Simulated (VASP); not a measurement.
# RbVF3 (Pm-3m) in VASP: single point with r2SCAN

Aim: the single point of RbVF3 with r2SCAN.

All numbers are computed with VASP 6.6.1; they aren't measurements. Logs are shortened: lines on timing, memory, paths and dates and some standing lists are left out, and cuts for length are marked.

**1. The cell of the first run**

It takes space group Pm-3m (No. 221, cubic). Conventional cell: a = 4.004 Å, b = 4.004 Å, c = 4.004 Å, α = 90.00°, β = 90.00°, γ = 90.00°. Within 3.7 Å of Rb (site symmetry m-3m) lie 12 F at 2.83 Å and 8 V at 3.47 Å. Within 2.7 Å of V (site symmetry m-3m) lie 6 F at 2.00 Å. F (site symmetry 4/mmm) has 2 V at 2.00 Å within 2.7 Å.

**2. Single point, r2SCAN, collinear spin, ferromagnetic start (12.84 Å³/atom)**

POSCAR reads:

```
RbVF3
1.0
    4.0036517329      0.0000000000      0.0000000000
    0.0000000000      4.0036517329      0.0000000000
    0.0000000000      0.0000000000      4.0036517329
Rb V F
1 1 3
Direct
    0.0000000000      0.0000000000      0.0000000000
    0.5000000000      0.5000000000      0.5000000000
    0.5000000000      0.5000000000      0.0000000000
    0.0000000000      0.5000000000      0.5000000000
    0.5000000000      0.0000000000      0.5000000000
```

INCAR.step1 reads:

```
SYSTEM = RbVF3
ALGO     = Normal         ! electronic algorithm
EDIFF    = 1E-5           ! SCF threshold, eV
ENCUT    = 660            ! plane-wave cutoff, eV
GGA      = PE             ! functional
GGA_COMPAT= .FALSE.      
ISMEAR   = 0              ! smearing method
ISPIN    = 2              ! spin polarisation
LASPH    = .TRUE.         ! aspherical terms in the spheres
LCHARG   = .FALSE.        ! write CHGCAR
LMAXMIX  = 4              ! l up to which the mixer works
LREAL    = .FALSE.        ! projectors in reciprocal space
LWAVE    = .TRUE.         ! write WAVECAR
MAGMOM   = 0 2.5 0 0 0    ! initial moments
NBANDS   = 34             ! bands
NELM     = 200            ! most SCF steps
PREC     = Accurate       ! precision mode
SIGMA    = 0.02           ! smearing width, eV
```

INCAR.step2 reads:

```
SYSTEM = RbVF3
ALGO     = Normal         ! electronic algorithm
EDIFF    = 1E-6           ! SCF threshold, eV
ENCUT    = 660            ! plane-wave cutoff, eV
GGA_COMPAT= .FALSE.      
ISIF     = 2              ! what is computed and relaxed
ISMEAR   = 0              ! smearing method
ISPIN    = 2              ! spin polarisation
ISTART   = 1            
LASPH    = .TRUE.         ! aspherical terms in the spheres
LCHARG   = .FALSE.        ! write CHGCAR
LMAXMIX  = 4              ! l up to which the mixer works
LMIXTAU  = .TRUE.       
LORBIT   = 11             ! projections on sites
LREAL    = .FALSE.        ! projectors in reciprocal space
LWAVE    = .FALSE.        ! write WAVECAR
MAGMOM   = 0 2.5 0 0 0    ! initial moments
METAGGA  = R2SCAN         ! meta-GGA
NBANDS   = 34             ! bands
NELM     = 200            ! most SCF steps
PREC     = Accurate       ! precision mode
SIGMA    = 0.02           ! smearing width, eV
```

KPOINTS reads:

```
k-points
0
G
  8 8 8
  0 0 0
```

Potentials or basis: VASP PAW PBE potentials, release 64 (Rb_sv, V_sv, F).

Command:

```console
cat potpaw_PBE.64/Rb_sv/POTCAR potpaw_PBE.64/V_sv/POTCAR potpaw_PBE.64/F/POTCAR > POTCAR
cp INCAR.step1 INCAR
mpirun -np 1 vasp_std > vasp.out
cp INCAR.step2 INCAR
mpirun -np 1 vasp_std > vasp.out
```

OUTCAR:

```text
SYSTEM = RbVF3
   EDIFF = 1E-6
   ENCUT = 660
   ISIF = 2
   ISMEAR = 0
   ISPIN = 2
   ISTART = 1
   LASPH = .TRUE.
   LORBIT = 11
   LREAL = .FALSE.
   METAGGA = R2SCAN
   NELM = 200
   PREC = Accurate

 ion  position               nearest neighbor table
   1  0.000  0.000  0.000-   3 2.83   4 2.83   5 2.83   4 2.83   5 2.83   3 2.83   4 2.83   4 2.83
                             3 2.83   5 2.83   5 2.83   3 2.83   2 3.47   2 3.47   2 3.47   2 3.47
   2  0.500  0.500  0.500-   3 2.00   4 2.00   5 2.00   3 2.00   5 2.00   4 2.00   1 3.47   1 3.47
                             1 3.47   1 3.47   1 3.47   1 3.47   1 3.47   1 3.47
   3  0.500  0.500  0.000-   2 2.00   2 2.00   1 2.83   1 2.83   1 2.83   1 2.83
   4  0.000  0.500  0.500-   2 2.00   2 2.00   1 2.83   1 2.83   1 2.83   1 2.83
   5  0.500  0.000  0.500-   2 2.00   2 2.00   1 2.83   1 2.83   1 2.83   1 2.83

  LATTYP: Found a simple cubic cell.
 ALAT       =     4.0036517329

  Lattice vectors:

 A1 = (   4.0036517329,   0.0000000000,   0.0000000000)
 A2 = (   0.0000000000,   4.0036517329,   0.0000000000)
 A3 = (   0.0000000000,   0.0000000000,   4.0036517329)

Analysis of symmetry for initial positions (statically):
=====================================================================
 Subroutine PRICEL returns:
 Original cell was already a primitive cell.

 Routine SETGRP: Setting up the symmetry group for a
 simple cubic supercell.

 Subroutine GETGRP returns: Found 48 space group operations
 (whereof 48 operations were pure point group operations)
 out of a pool of 48 trial point group operations.

The static configuration has the point symmetry O_h .

Analysis of symmetry for dynamics (positions and initial velocities):
=====================================================================
 Subroutine PRICEL returns:
 Original cell was already a primitive cell.

 Routine SETGRP: Setting up the symmetry group for a
 simple cubic supercell.

 Subroutine GETGRP returns: Found 48 space group operations
 (whereof 48 operations were pure point group operations)
 out of a pool of 48 trial point group operations.

The dynamic configuration has the point symmetry O_h .

Analysis of structural, dynamic, and magnetic symmetry:
=====================================================================
 Subroutine PRICEL returns:
 Original cell was already a primitive cell.

 Routine SETGRP: Setting up the symmetry group for a
 simple cubic supercell.

 Subroutine GETGRP returns: Found 48 space group operations
 (whereof 48 operations were pure point group operations)
[... 140 lines left out ...]
 Gauss-broadening in eV      SIGMA  =   0.02
  energy-cutoff  :      660.00
  volume of cell :       64.18
 maximum number of plane-waves:      2517
 NGX is ok and might be reduce to    36
   NGX = 17   NGY = 17   NGZ = 17

 number of electron      42.9999992 magnetization       3.0000002

 Free energy of the ion-electron system (eV)
  ---------------------------------------------------
  ext. energy  EPLUGINS =         0.00000000
  ---------------------------------------------------
  free energy    TOTEN  =       -52.40383446 eV

  energy without entropy =      -52.40383446  energy(sigma->0) =      -52.40383446

 E-fermi :   6.0156     XC(G=0): -11.1418

 val. band max:        5.7228119734   @ k =   0.5000   0.5000   0.5000
 cond. band min:       7.7393848709   @ k =   0.0000   0.0000   0.0000
 fundamental gap:      2.0165728975
 Fermi energy:         6.0155679864

 spin component 1

 k-point     1 :       0.0000    0.0000    0.0000
  band No.  band energies     occupation
      1     -61.6476      1.00000
      2     -34.6050      1.00000
      3     -34.6048      1.00000
      4     -34.6047      1.00000
      5     -23.6784      1.00000
      6     -21.9486      1.00000
[... 853 lines left out ...]
     32      15.8321      0.00000
     33      16.8974      0.00000

 [... further k-points ...]

 spin component 2

 k-point     1 :       0.0000    0.0000    0.0000
  band No.  band energies     occupation
      1     -58.5196      1.00000
      2     -31.4238      1.00000
      3     -31.4238      1.00000
      4     -31.4238      1.00000
      5     -23.6619      1.00000
      6     -21.8669      1.00000
[... 853 lines left out ...]
     32      15.9968      0.00000
     33      17.3938      0.00000

 [... further k-points ...]

 [bands above 33 left out]

------------------------ aborting loop because EDIFF is reached ----------------------------------------

  FORCE on cell =-STRESS in cart. coord.  units (eV):
  Direction    XX          YY          ZZ          XY          YZ          ZX
  --------------------------------------------------------------------------------------
  -------------------------------------------------------------------------------------
  Total        5.6011696      5.6011696      5.6011696      0.0000000      0.0000000     -0.0000000
  in kB      139.8364631    139.8364631    139.8364631      0.0000000      0.0000000     -0.0000000
  external PRESSURE =     139.8364631 kB  Pullay stress =       0.0000000 kB

 VOLUME and BASIS-vectors are now :
 -----------------------------------------------------------------------------
  energy-cutoff  :      660.00
  volume of cell :       64.18
      direct lattice vectors                 reciprocal lattice vectors
     4.003651733  0.000000000  0.000000000     0.249771975  0.000000000  0.000000000
     0.000000000  4.003651733  0.000000000     0.000000000  0.249771975  0.000000000
     0.000000000  0.000000000  4.003651733     0.000000000  0.000000000  0.249771975

 POSITION                                       TOTAL-FORCE (eV/Angst)
 -----------------------------------------------------------------------------------
      0.00000      0.00000      0.00000         0.000000      0.000000      0.000000
      2.00183      2.00183      2.00183         0.000000      0.000000      0.000000
      2.00183      2.00183      0.00000         0.000000      0.000000      0.000000
      0.00000      2.00183      2.00183         0.000000      0.000000      0.000000
      2.00183      0.00000      2.00183         0.000000      0.000000      0.000000
 -----------------------------------------------------------------------------------
    total drift:                                0.000000      0.000000      0.000000

  FREE ENERGIE OF THE ION-ELECTRON SYSTEM (eV)
  ---------------------------------------------------
  free  energy   TOTEN  =       -52.4038344631 eV

  energy  without entropy=      -52.4038344631  energy(sigma->0) =      -52.40383446

 total charge

# of ion       s       p       d       tot
------------------------------------------
    1        1.944   5.427   0.035   7.406
    2        2.143   6.150   3.220  11.513
    3        1.732   4.442   0.000   6.174
    4        1.732   4.442   0.000   6.174
    5        1.732   4.442   0.000   6.174
--------------------------------------------------
tot          9.282  24.903   3.255  37.440

 magnetization (x)

# of ion       s       p       d       tot
------------------------------------------
    1       -0.000  -0.000   0.003   0.003
    2        0.013   0.013   2.658   2.685
    3        0.000   0.030   0.000   0.030
    4        0.000   0.030   0.000   0.030
    5        0.000   0.030   0.000   0.030
--------------------------------------------------
tot          0.014   0.102   2.662   2.778
```

OUTCAR.step1:

```text
SYSTEM = RbVF3
   EDIFF = 1E-5
   ENCUT = 660
   GGA = PE
   ISMEAR = 0
[... 1986 lines left out ...]
      2.00183      2.00183      2.00183         0.000000      0.000000      0.000000
      2.00183      2.00183      0.00000         0.000000      0.000000      0.000000
      0.00000      2.00183      2.00183         0.000000      0.000000      0.000000
      2.00183      0.00000      2.00183         0.000000      0.000000      0.000000
 -----------------------------------------------------------------------------------
    total drift:                                0.000000      0.000000      0.000000

  FREE ENERGIE OF THE ION-ELECTRON SYSTEM (eV)
  ---------------------------------------------------
  free  energy   TOTEN  =       -27.9401347154 eV

  energy  without entropy=      -27.9401347154  energy(sigma->0) =      -27.94013472
```

It took 3.8 min on 1 thread of Intel Xeon 6975P-C (Granite Rapids), shared host; peak memory 0.37 GiB.

Results:

- Free energy: -52.4038 eV
- Pressure: 14.0 GPa
- Band gap on the k mesh: 2.02 eV (least direct gap 2.46 eV)
- Net moment: 3.00 μB per cell
- Site moments: Rb +0.00; V +2.69; F +0.03 μB
- Valence electrons inside the program's atomic spheres: Rb 7.41; V 11.51; F 6.17

Levels at points of the mesh, in eV from the valence-band top:
Spin up:
```tsv
k point	band 21	band 22	band 23	band 24	band 25	band 26
(0.00, 0.00, 0.00)	-1.42	-1.42	-1.42	2.02	2.02	2.26
(0.50, 0.00, 0.00)	-1.34	-0.55	-0.55	2.10	3.08	4.64
(0.50, 0.50, 0.00)	-0.56	-0.56	-0.02	2.44	4.45	5.53
(0.50, 0.50, 0.50)	0.00	0.00	0.00	4.46	4.46	4.75
```
Spin down:
```tsv
k point	band 18	band 19	band 20	band 21	band 22	band 23
(0.00, 0.00, 0.00)	-6.92	-6.92	-6.92	2.49	2.49	2.49
(0.50, 0.00, 0.00)	-7.51	-7.27	-7.27	2.74	3.35	3.56
(0.50, 0.50, 0.00)	-7.24	-7.24	-6.75	3.44	3.44	3.65
(0.50, 0.50, 0.50)	-6.73	-6.73	-6.73	4.22	4.22	4.22
```

Caveat: the cell stands under pressure; the PAW data sets were made with another functional, which shifts forces and pressure a little.
